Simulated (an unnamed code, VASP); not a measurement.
## Cross-check of TiSe2 between VASP and the unnamed code

Wanted: the spread between two codes on one cell, functional and k mesh. The cell is taken from a series of runs on this material, whose earlier steps may have relaxed, scaled, displaced or heated it; both programs get it as it stands.

Program: the unnamed code. Level of theory: plane waves, with VASP 6.6.1 beside it; PBE. Results are calculated unless marked as measured.

**1. Set-up**

The structure is trigonal, space group P-3m1 (No. 164). Conventional cell: a = 3.539 Å, b = 3.539 Å, c = 6.730 Å, α = 90.00°, β = 90.00°, γ = 120.00°. Nearest to Ti lie 6 Se at 2.56 Å. Nearest to Se lie 3 Ti at 2.56 Å. Farther neighbours and most contacts between anions are not listed.

**2. The unnamed code: relaxation of cell and atoms, PBE**

The unnamed code runs on its PAW soft_1 files.

The relaxed volume is the usual yardstick between codes: in a stiff, nearly cubic crystal its relative difference is about their pressure difference at one cell divided by the bulk modulus.

input.yaml reads:

```yaml
crystal:
  lattice:
    - [3.5393440759, 0.0, 0.0]
    - [-1.769672038, 3.0651618825, 0.0]
    - [0.0, 0.0, 6.729959254]
  atoms:
    - { symbol: Ti, position: [0.0, 0.0, 0.0] }
    - { symbol: Se, position: [0.3333333333, 0.6666666667, 0.2301456379] }
    - { symbol: Se, position: [0.6666666667, 0.3333333333, 0.7698543621] }
kpoints:
  mp_grid: { grid: [18, 18, 8] }
hamiltonian:
  xc: pbe
  pseudopotentials: { kind: paw, paw: { folder: soft_1 } }
scf:
  occupations: { method: gaussian, width: 0.1 }
output:
  forces: true
  stress: true
  eigenvalues: true
relax:
  adjacent_minimum: "off"
  f_tol: 0.005
  max_steps: 80
  cell: { stress_tol: 0.05 }
```

The run is started by

```bash
dft run input.yaml --threads 4 --pin off --max-ram 8192MiB --backend cpu --events-out ev --progress --plain --runs-dir out
```

Numbers of over 12 decimals in the logs are rounded to 6 here.

Output:

```text
Engine: dft, x86_64-unknown-linux-gnu
Pseudopotentials: kind: paw
Pseudopotential: Ti, paw, valence charge 12, recommended cutoff 420 eV (normal), soft_1/Ti.paw
Pseudopotential: Se, paw, valence charge 16, recommended cutoff 420 eV (normal), soft_1/Se.paw
Functional definition: PBE
  parameter kappa = 0.804
  parameter beta = 0.066725
  exchange = pbe_x(kappa = kappa, mu = beta*pi^2/3)
  correlation = pbe_c(beta = beta)
Crystal: 3 atoms, lattice volume = 73.011 Å³
Basis set: ecut = 420 eV, 1421 PW (Γ), exchange–correlation on 48×48×90 points (8 copies of the dense FFT grid, shifted against one another)
Bands: 27, of which v1, the nominal top of the filled ones, is band 22 counted from 1 (21 counted from 0)
Symmetry: 12 space group operations
Space group: P-3m1 (ITA 164), of the structure as read, at distance tolerance 4.2e-5 Å
k-points: 266 of 2592
Non-local potential: Ti, projectors of the file, l = 0: 3, l = 1: 2, l = 2: 3, l = 3: 1
Non-local potential: Se, projectors of the file, l = 0: 2, l = 1: 2, l = 2: 3, l = 3: 1
PAW form: soft (Blöchl's): semilocal exchange-correlation on the pseudo side does not see the compensation charge
PAW one-centre angular grid: Ti, 590 points (default); XC on 64 Gauss nodes
PAW one-centre angular grid: Se, 590 points (default); XC on 64 Gauss nodes
Initial density: superposition of atomic densities (chi_scale 0.1, normalization cell, long waves kept (reshape's long-wave potential 0.15 eV rms))
Initial wavefunctions: pseudopotential atomic-orbital guess
Functional: x = pbe(κ = 0.804, μ = 0.219515), c = pbe(β = 0.066725)
SCF iter   1: F=—  HF=-13446.210424 eV  |F-HF|=—  |Δ(HF+E_count)|=         —  Δρ=2.02e-1  dr2=7.51e1  ethr=3.10e-3  ⟨swp⟩=5.8  Hψ=27243  notcnv=0
preconditioner: auto → LDOS  [metal: Δε(μ)=0.006 eV  Ē_g=6.080 eV  σ=0.100 eV  W_gap=0.04  n_scr=22 (ndim 8)  ℏωp=17.4 eV  f_vac=0.112  D(μ)=5.14/eV (n_scr^D=54)  β→1.0]
SCF iter   2: F=—  HF=-13441.083309 eV  |F-HF|=—  |Δ(HF+E_count)|=    5.13e0  Δρ=3.44e-2  dr2=3.59e-1  ethr=3.10e-3  ⟨swp⟩=3.6  Hψ=13748  notcnv=0  defer=68
SCF iter   3: F=—  HF=-13441.259501 eV  |F-HF|=—  |Δ(HF+E_count)|=   1.76e-1  Δρ=8.70e-3  dr2=9.19e-2  ethr=8.17e-4  ⟨swp⟩=2.5  Hψ=14884  notcnv=0  defer=66
SCF iter   4: F=—  HF=-13441.234284 eV  |F-HF|=—  |Δ(HF+E_count)|=   2.52e-2  Δρ=5.95e-3  dr2=3.52e-2  ethr=2.09e-4  ⟨swp⟩=2.1  Hψ=14980  notcnv=0  defer=115
SCF iter   5: F=—  HF=-13441.223015 eV  |F-HF|=—  |Δ(HF+E_count)|=   1.13e-2  Δρ=7.83e-4  dr2=8.46e-4  ethr=8.01e-5  ⟨swp⟩=3.0  Hψ=14128  notcnv=0  defer=139
SCF iter   6: F=—  HF=-13441.223007 eV  |F-HF|=—  |Δ(HF+E_count)|=   7.16e-6  Δρ=3.34e-4  dr2=9.69e-5  ethr=1.92e-6  ⟨swp⟩=2.9  Hψ=12204  notcnv=0  defer=139
SCF iter   7: F=—  HF=-13441.223060 eV  |F-HF|=—  |Δ(HF+E_count)|=   5.30e-5  Δρ=9.98e-5  dr2=1.16e-5  ethr=2.20e-7  ⟨swp⟩=2.6  Hψ=11607  notcnv=0  defer=139
SCF iter   8: F=-13441.223060 eV  HF=-13441.223060 eV  |F-HF|=4.69e-8  |Δ(HF+E_count)|=   3.18e-7  Δρ=9.41e-6  dr2=8.30e-8  ethr=2.27e-10  ⟨swp⟩=6.8  Hψ=32218  notcnv=0
SCF 1 converged in 8 iterations: F = -13441.223060 eV  dr2 = 8.30e-8
  greatest PAW one-centre occupation: 1.000 electrons in one spin orbital (limit 2), on the Se atom at site 2 (counted from 0), in its partial waves of l = 2
relax step   1: F+E_penalty+E_count = -13441.22306009 eV  Δ(F+E_penalty+E_count) = +0.000e0 eV  max|allowed force component| = 8.352e-4 eV/Å  Δτ_max = 0.0000 Å  P = +0.005 GPa  Ω = 73.011 Å³  (8 SCF iters, dr2 threshold 1.00e-7 eV, accepted)
Initial density: handed on by an earlier stage of this run
Initial wavefunctions: pseudopotential atomic-orbital guess (no wavefunctions were taken with the density)
iter 1 solved again at ethr=9.28e-8 eV; its pass at ethr=3.10e-3 eV (dr2=4.08e-5 eV) is discarded
SCF iter   1: F=—  HF=-13441.222993 eV  |F-HF|=—  |Δ(HF+E_count)|=         —  Δρ=9.06e-6  dr2=7.85e-8  ethr=9.28e-8  ⟨swp⟩=3.6  Hψ=44332  notcnv=0
preconditioner: auto → LDOS  [metal: Δε(μ)=0.027 eV  Ē_g=7.011 eV  σ=0.100 eV  W_gap=0.15  n_scr=22 (ndim 8)  ℏωp=17.4 eV  f_vac=0.151  D(μ)=0.84/eV (n_scr^D=2)  β→1.0]
SCF iter   2: F=—  HF=-13441.223060 eV  |F-HF|=—  |Δ(HF+E_count)|=   6.70e-5  Δρ=8.67e-6  dr2=1.17e-7  ethr=1.78e-10  ⟨swp⟩=2.1  Hψ=13106  notcnv=0
SCF iter   3: F=—  HF=-13441.223060 eV  |F-HF|=—  |Δ(HF+E_count)|=   1.03e-8  Δρ=3.85e-6  dr2=2.78e-8  ethr=1.78e-10  ⟨swp⟩=2.0  Hψ=8769  notcnv=0
SCF iter   4: F=—  HF=-13441.223060 eV  |F-HF|=—  |Δ(HF+E_count)|=   2.66e-9  Δρ=1.04e-6  dr2=1.39e-9  ethr=6.33e-11  ⟨swp⟩=1.0  Hψ=7190  notcnv=0
SCF iter   5: F=-13441.223060 eV  HF=-13441.223060 eV  |F-HF|=2.18e-11  |Δ(HF+E_count)|=  1.96e-10  Δρ=1.19e-7  dr2=1.58e-11  ethr=1.00e-12  ⟨swp⟩=4.6  Hψ=39805  notcnv=0
SCF 2 converged in 5 iterations: F = -13441.223060 eV  dr2 = 1.58e-11
relax step   2: F+E_penalty+E_count = -13441.22306015 eV  Δ(F+E_penalty+E_count) = -5.659e-8 eV  max|allowed force component| = 8.038e-4 eV/Å  Δτ_max = 0.0000 Å  P = +0.004 GPa  Ω = 73.011 Å³  stress off target by 8.30e-3 GPa  SCF on the basis re-selected at this cell (its energy is not comparable with the rows above)  (5 SCF iters)
basis re-selected at this cell: Δ(F+E_penalty+E_count) = -5.659e-8 eV, ΔP = -0.000 GPa vs the last step (what re-selecting the basis moved, of the pressure what is left beyond the Pulay correction that the steps carried, after the strain that the cell walked since its last selection, with what the two solves' SCF thresholds leave and, on support functions, any second-order correction that the steps lacked; it is no m [...]
SCF converged after 5 iterations
Free energy (F): -13441.223060 eV
Harris-Foulkes:  -13441.223060 eV  (|F-HF|=2.18e-11)
Internal energy: -13441.218837 eV  (E = F + TS)
E sigma→0 (E₀):  -13441.220949 eV
Entropy (-TS):   -0.004223 eV (-1.408 meV/atom)
Fermi energy:    7.685656 eV
--- Per-component energies (eV) ---
  E_band       = -1006.419745
  E_kinetic    = 500.130879
  E_local      = -7143.098065  (includes V_loc(G=0)·N_el)
  E_nonlocal   = -649.397438
  E_hartree    = 3580.245391
  E_xc         = -286.711152
  E_vxc        = -326.627769  (∫ρ·V_xc dr)
  E_paw        = -5301.040865  (= ΣΔE_a)
  E_vpaw       = -547.917540  (= ΣTr[D̂ρ^β])
  E_aug_tail   = -0.000809  (compensation charges beyond the density's cutoff)
  E_ewald      = -4141.346777
  E_smearing   = -0.004223  (= −TS)
  E_closure    = 0.000000  (closes the sum)
  Σ components = -13441.223060   (vs F -13441.223060, Δ=0.00e0)
--- Forces (eV/Å), atoms counted from 1 ---
  atom   1  Ti    -0.00000000     0.00000000     0.00000000
  atom   2  Se     0.00000000    -0.00000000     0.00080383
  atom   3  Se    -0.00000000     0.00000000    -0.00080383
  max |Σ_I F_I| component: 1.73e-18 eV/Å
--- Stress (GPa, compression-positive) ---
        0.002289       0.000000      -0.000000
        0.000000       0.002289       0.000000
       -0.000000       0.000000       0.008296
  P = ⅓ Tr σ = 0.0043 GPa (0.043 kbar)
--- Band table (eV; the first three rows and the last of 266) ---
  k-point 0: bands = [... 18 lower, 5.4919, 7.0787, 8.1392, 8.1392, 8.1636, 8.1636, 8.3239, 11.1014, ... 1 higher]
  k-point 1: bands = [... 18 lower, 5.4936, 6.8302, 8.1384, 8.1384, 8.1562, 8.1562, 8.4324, 11.1139, ... 1 higher]
  k-point 2: bands = [... 18 lower, 5.4976, 6.3155, 8.1342, 8.1342, 8.1409, 8.1409, 8.5937, 11.1442, ... 1 higher]
  k-point 265: bands = [... 18 lower, 3.8149, 4.8980, 5.4978, 5.4978, 8.8034, 9.0190, 9.0190, 10.7819, ... 1 higher]
--- Relaxed structure (1 steps of the walk, 1 accepted, 1 SCFs on fresh bases) ---
  F+E_penalty+E_count = -13441.22306015 eV   max|allowed force component| = 8.038e-4 eV/Å   (the final SCF, on the basis selected at the relaxed cell)
  cell:  # Å, volume = 73.0111 Å³
    - [3.539344, 2.8867461552759658e-11, 0.0]
    - [-1.769672, 3.065162, 0.0]
    - [0.0, 0.0, 6.729959254]
  atoms:
    - { symbol: Ti, position: [0.0, 0.0, 0.0] }
    - { symbol: Se, position: [0.333333, 0.666667, 0.230146] }
    - { symbol: Se, position: [0.666667, 0.333333, 0.769854] }
```

Run time: 17 s. Hardware: 4 threads of Intel Xeon at 2.70GHz, shared host; peak memory 0.73 GiB.

The column dr2 measures how far the density is from self-consistency, as an energy; F and HF (Harris–Foulkes) agree once it is small.

**3. VASP: relaxation of cell and atoms, PBE**

The same cell, functional, mesh and smearing now go to VASP, with its own data sets.

Lines of VASP's logs that name or quote its potential files are left out.

INCAR reads:

```
SYSTEM = TiSe2
PREC = Accurate
ENCUT = 500
EDIFF = 1E-07
NELM = 120
ISMEAR = 0
SIGMA = 0.1
LREAL = .FALSE.
ALGO = Normal
GGA = PE
NBANDS = 18
LASPH = .TRUE.
LORBIT = 11
LWAVE = .FALSE.
LCHARG = .FALSE.
ISIF = 3
IBRION = 2
NSW = 80
EDIFFG = -0.005
GGA_COMPAT = .FALSE.
NELMIN = 4
```

POSCAR reads:

```
TiSe2
1.0
    3.5393440000      0.0000000000      0.0000000000
   -1.7696720000      3.0651620000      0.0000000000
    0.0000000000      0.0000000000      6.7299590000
Ti Se
1 2
Direct
    0.0000000000      0.0000000000      0.0000000000
    0.3333332790      0.6666665579      0.2301456814
    0.6666667210      0.3333334421      0.7698543186
```

KPOINTS reads:

```
Automatic mesh
0
Gamma
18 18 8
0 0 0
```

Potentials, in the order of the species: Ti_sv and Se (PBE family, release 64).

The run is started by

```bash
mpirun -np 1 vasp_std
```

Output:

```text
[banner, memory and clock lines left out]
running    1 mpi-ranks, on    1 nodes
 distrk:  each k-point on    1 cores,    1 groups
 distr:  one band on    1 cores,    1 groups

 POSCAR found type information on POSCAR TiSe
 POSCAR found :  2 types and       3 ions
 LDA part: xc-table for (Slater+PW92), standard interpolation
 POSCAR, INCAR and KPOINTS ok, starting setup
 FFT: planning ... GRIDC
 FFT: planning ... GRID_SOFT
 FFT: planning ... GRID
 WAVECAR not read
 entering main loop
       N       E                     dE             d eps       ncg     rms          rms(c)
DAV:   1     0.197048016670E+03    0.19705E+03   -0.11105E+04  9576   0.124E+03
DAV:   2    -0.159452588545E+01   -0.19864E+03   -0.19362E+03 10414   0.322E+02
DAV:   3    -0.206109197226E+02   -0.19016E+02   -0.18515E+02 13816   0.955E+01
DAV:   4    -0.213594228714E+02   -0.74850E+00   -0.74702E+00 12694   0.176E+01
DAV:   5    -0.213853402481E+02   -0.25917E-01   -0.25908E-01 13862   0.290E+00    0.122E+01
DAV:   6    -0.199120672284E+02    0.14733E+01   -0.34235E+01 10602   0.438E+01    0.119E+01
DAV:   7    -0.185603575755E+02    0.13517E+01   -0.25269E+01 12146   0.337E+01    0.506E+00
DAV:   8    -0.182527764193E+02    0.30758E+00   -0.32879E+00 10344   0.139E+01    0.203E+00
DAV:   9    -0.182107030469E+02    0.42073E-01   -0.25266E-01 10656   0.383E+00    0.715E-01
DAV:  10    -0.182080250471E+02    0.26780E-02   -0.38527E-02 11412   0.141E+00    0.240E-01
DAV:  11    -0.182090397578E+02   -0.10147E-02   -0.10016E-02 11456   0.715E-01    0.224E-01
DAV:  12    -0.182082037281E+02    0.83603E-03   -0.40249E-03 11234   0.450E-01    0.342E-02
DAV:  13    -0.182082353216E+02   -0.31594E-04   -0.11436E-04 10930   0.952E-02    0.354E-02
DAV:  14    -0.182082196366E+02    0.15685E-04   -0.16143E-04 12464   0.888E-02    0.101E-02
DAV:  15    -0.182082211665E+02   -0.15299E-05   -0.16547E-05 10692   0.353E-02    0.485E-03
DAV:  16    -0.182082208932E+02    0.27331E-06   -0.24106E-06 10788   0.122E-02    0.198E-03
DAV:  17    -0.182082209303E+02   -0.37117E-07   -0.96380E-08  7094   0.281E-03
   1 F= -.18208221E+02 E0= -.18206101E+02  d E =-.182082E+02
 curvature:   0.00 expect dE= 0.000E+00 dE for cont linesearch  0.000E+00
 trial: gam= 0.00000 g(F)=  0.324E-04 g(S)=  0.102E-03 ort = 0.000E+00 (trialstep = 0.100E+01)
 search vector abs. value=  0.134E-03
 bond charge predicted
       N       E                     dE             d eps       ncg     rms          rms(c)
DAV:   1    -0.182093837312E+02   -0.11628E-02   -0.24692E-02 10128   0.175E+00    0.306E-01
DAV:   2    -0.182095827106E+02   -0.19898E-03   -0.20800E-02 12090   0.118E+00    0.239E-01
DAV:   3    -0.182082733035E+02    0.13094E-02   -0.86847E-03 11200   0.624E-01    0.685E-02
DAV:   4    -0.182082033278E+02    0.69976E-04   -0.53689E-04 10500   0.194E-01    0.170E-02
DAV:   5    -0.182082102469E+02   -0.69192E-05   -0.31532E-05 12184   0.397E-02    0.120E-02
DAV:   6    -0.182082158110E+02   -0.55641E-05   -0.13458E-05 16628   0.167E-02    0.773E-03
DAV:   7    -0.182082166519E+02   -0.84082E-06   -0.37585E-06 10658   0.114E-02    0.150E-03
DAV:   8    -0.182082166981E+02   -0.46217E-07   -0.96348E-07 13910   0.462E-03
   2 F= -.18208217E+02 E0= -.18206093E+02  d E =0.423222E-05
 trial-energy change:    0.000004  1 .order   -0.000004   -0.000134    0.000127
 step:   0.4689(harm=  0.5139)  dis= 0.00041  next Energy=   -18.208252 (dE=-0.307E-04)
 bond charge predicted
       N       E                     dE             d eps       ncg     rms          rms(c)
DAV:   1    -0.182085782710E+02   -0.36162E-03   -0.69576E-03 10082   0.927E-01    0.162E-01
DAV:   2    -0.182086250883E+02   -0.46817E-04   -0.57342E-03 11930   0.621E-01    0.126E-01
DAV:   3    -0.182082649247E+02    0.36016E-03   -0.24607E-03 11096   0.332E-01    0.376E-02
DAV:   4    -0.182082447469E+02    0.20178E-04   -0.15952E-04 10440   0.106E-01    0.933E-03
DAV:   5    -0.182082478638E+02   -0.31169E-05   -0.88841E-06 12138   0.218E-02    0.634E-03
DAV:   6    -0.182082505062E+02   -0.26423E-05   -0.36579E-06 16608   0.848E-03    0.406E-03
DAV:   7    -0.182082513263E+02   -0.82011E-06   -0.10832E-06 10632   0.607E-03    0.721E-04
DAV:   8    -0.182082513412E+02   -0.14955E-07   -0.25471E-07 10302   0.251E-03
   3 F= -.18208251E+02 E0= -.18206129E+02  d E =-.304109E-04
 curvature:  -0.25 expect dE=-0.236E-06 dE for cont linesearch -0.654E-07
 trial: gam=-0.03683 g(F)=  0.756E-06 g(S)=  0.170E-06 ort = 0.587E-05 (trialstep = 0.894E+00)
 search vector abs. value=  0.676E-06
 reached required accuracy - stopping structural energy minimisation
```

Hardware: 1 MPI rank of Intel Xeon Platinum 8488C (Sapphire Rapids), shared host.

Parts of OUTCAR (step 3):

```text
ion  position               nearest neighbor table
   1  0.000  0.000  0.000-   2 2.56   3 2.56   3 2.56   2 2.56   2 2.56   3 2.56
   2  0.333  0.667  0.230-   1 2.56   1 2.56   1 2.56
   3  0.667  0.333  0.770-   1 2.56   1 2.56   1 2.56

  LATTYP: Found a hexagonal cell.
 ALAT       =     3.5393440000
 C/A-ratio  =     1.9014707245

 Subroutine GETGRP returns: Found 12 space group operations
 (whereof 12 operations were pure point group operations)

The static configuration has the point symmetry D_3d.

 Found    266 irreducible k-points:

   k-points           NKPTS =    266   k-points in BZ     NKDIM =    266   number of bands    NBANDS=     18

   dimension x,y,z NGX =    28 NGY =   28 NGZ =   50
   dimension x,y,z NGXF=    56 NGYF=   56 NGZF=  100

   ENCUT  =  500.0 eV  36.75 Ry    6.06 a.u.   6.45  6.45 12.27*2*pi/ulx,y,z

   NELECT =      24.0000    total number of electrons

 k-points in reciprocal lattice and weights: Automatic mesh
   0.00000000  0.00000000  0.00000000       0.000
   0.05555556 -0.00000000  0.00000000       0.002
   0.11111111 -0.00000000  0.00000000       0.002
   0.16666667  0.00000000  0.00000000       0.002
   0.22222222  0.00000000  0.00000000       0.002
   0.27777778 -0.00000000  0.00000000       0.002
   0.33333333 -0.00000000  0.00000000       0.002
   0.38888889  0.00000000  0.00000000       0.002
   0.44444444  0.00000000  0.00000000       0.002
[...]
0.33333333  0.27777778  0.50000000       0.005
   0.33333333  0.33333333  0.50000000       0.001

 average (electrostatic) potential at core
       1 -78.1344       2 -54.3025       3 -54.3025

 E-fermi :   3.6419

 k-point     1 :       0.0000    0.0000    0.0000
  band No.  band energies     occupation
    ...
      6      -8.9912      2.00000
      7      -1.1873      2.00000
      8       1.4541      2.00000
      9       1.4541      2.00000
     10       3.0369      2.00000
     11       4.0923      0.00000
     12       4.0923      0.00000
     13       4.1215      0.00000
     14       4.1215      0.00000
     15       4.2778      0.00000
    ...

 k-point     2 :       0.0556   -0.0000    0.0000
  band No.  band energies     occupation
    ...
      7      -1.1449      2.00000
      8       1.3416      2.00000
      9       1.4633      2.00000
     10       3.0980      2.00000
     11       3.5961      1.48211
     12       3.7545      0.11104
     13       4.1920      0.00000
     14       4.4394      0.00000
     15       4.4823      0.00000
     16       6.8857      0.00000
    ...

 k-point     3 :       0.1111   -0.0000    0.0000
  band No.  band energies     occupation
    ...
      8       1.0715      2.00000
      9       1.4875      2.00000
     10       2.8720      2.00000
     11       3.1996      2.00000
     12       3.4116      1.99887
     13       4.1508      0.00000
     14       4.6758      0.00000
     15       4.7196      0.00000
     16       6.5756      0.00000
     17       6.9492      0.00000
    ...

  Total       -0.0011502     -0.0011502      0.0028124      0.0000000      0.0000000      0.0000000
  in kB       -0.0252143     -0.0252143      0.0616520      0.0000000      0.0000000      0.0000000
  external PRESSURE =       0.0037411 kB  Pullay stress =       0.0000000 kB

  energy-cutoff  :      500.00
  volume of cell :       73.09
      direct lattice vectors                 reciprocal lattice vectors
     3.540444433  0.000000000  0.000000000     0.282450415  0.163072813 -0.000000000
    -1.770222216  3.066115003 -0.000000000     0.000000000  0.326145627 -0.000000000
     0.000000000  0.000000000  6.732712784     0.000000000  0.000000000  0.148528540

 POSITION                                       TOTAL-FORCE (eV/Angst)
 -----------------------------------------------------------------------------------
      0.00000      0.00000     -0.00000         0.000000     -0.000000      0.000000
      0.00000      2.04408      1.54992        -0.000000      0.000000      0.002800
      1.77022      1.02204      5.18279        -0.000000     -0.000000     -0.002800
 -----------------------------------------------------------------------------------
    total drift:                               -0.000000      0.000000      0.000000

  FREE ENERGIE OF THE ION-ELECTRON SYSTEM (eV)
  ---------------------------------------------------
  free  energy   TOTEN  =       -18.2082513412 eV

  energy  without entropy=      -18.2040076565  energy(sigma->0) =      -18.20612950

 reached required accuracy - stopping structural energy minimisation

 total charge
# of ion       s       p       d       tot
------------------------------------------
    1        2.179   6.158   1.810  10.147
    2        1.472   2.354   0.032   3.858
    3        1.472   2.354   0.032   3.858
--------------------------------------------------
tot          5.124  10.865   1.874  17.863

[... 3 further parts left out ...]
```

**4. Comparison**

Known differences besides the potentials themselves: the data sets hold 44 valence electrons in the unnamed code (on its PAW soft_1 files) and 24 in VASP; the cutoff is 420 eV in the unnamed code and 500 eV in VASP; the unnamed code adds a Pulay correction to the stress that steers its cell, VASP none. Total energies have different zeros and are not compared.

Compared:

| quantity | unnamed code | VASP | difference |
| --- | --- | --- | --- |
| volume (Å³) | 73.01 | 73.09 | -0.10 % |
| edge a after relaxation, in the typed setting (Å) | 3.539 | 3.540 | -0.03 % |
| edge c after relaxation, in the typed setting (Å) | 6.730 | 6.733 | -0.04 % |

**5. Summary of results**

```
difference in volume (relaxation of cell and atoms, PBE) : -0.10 %
```

The difference in volume is -0.10 % (relaxation of cell and atoms, PBE), within the 1.2 % picked in this series as the mark of a large difference, as far as the stopping tolerances let one tell. The data sets hold unlike numbers of valence electrons (44 in the unnamed code and 24 in VASP), so part of the differences may come from the potentials. How closely two codes agree says nothing of how well the functional describes the real material.

[Lines on the potential files, build, host, timing and source positions are cut from VASP's logs without a mark.]

[Logs are printed without paths, hosts, clocks, repeated set-up lines and the standing remarks that a program may print on its own settings, such as how far it seeks lower states.]

[Hosts, paths, dates, database ids (printed as entryN), source tags and the programs' standing remarks are cut or masked in the printed files.]

[VASP runs that did not converge can be left out without a line of their own.]
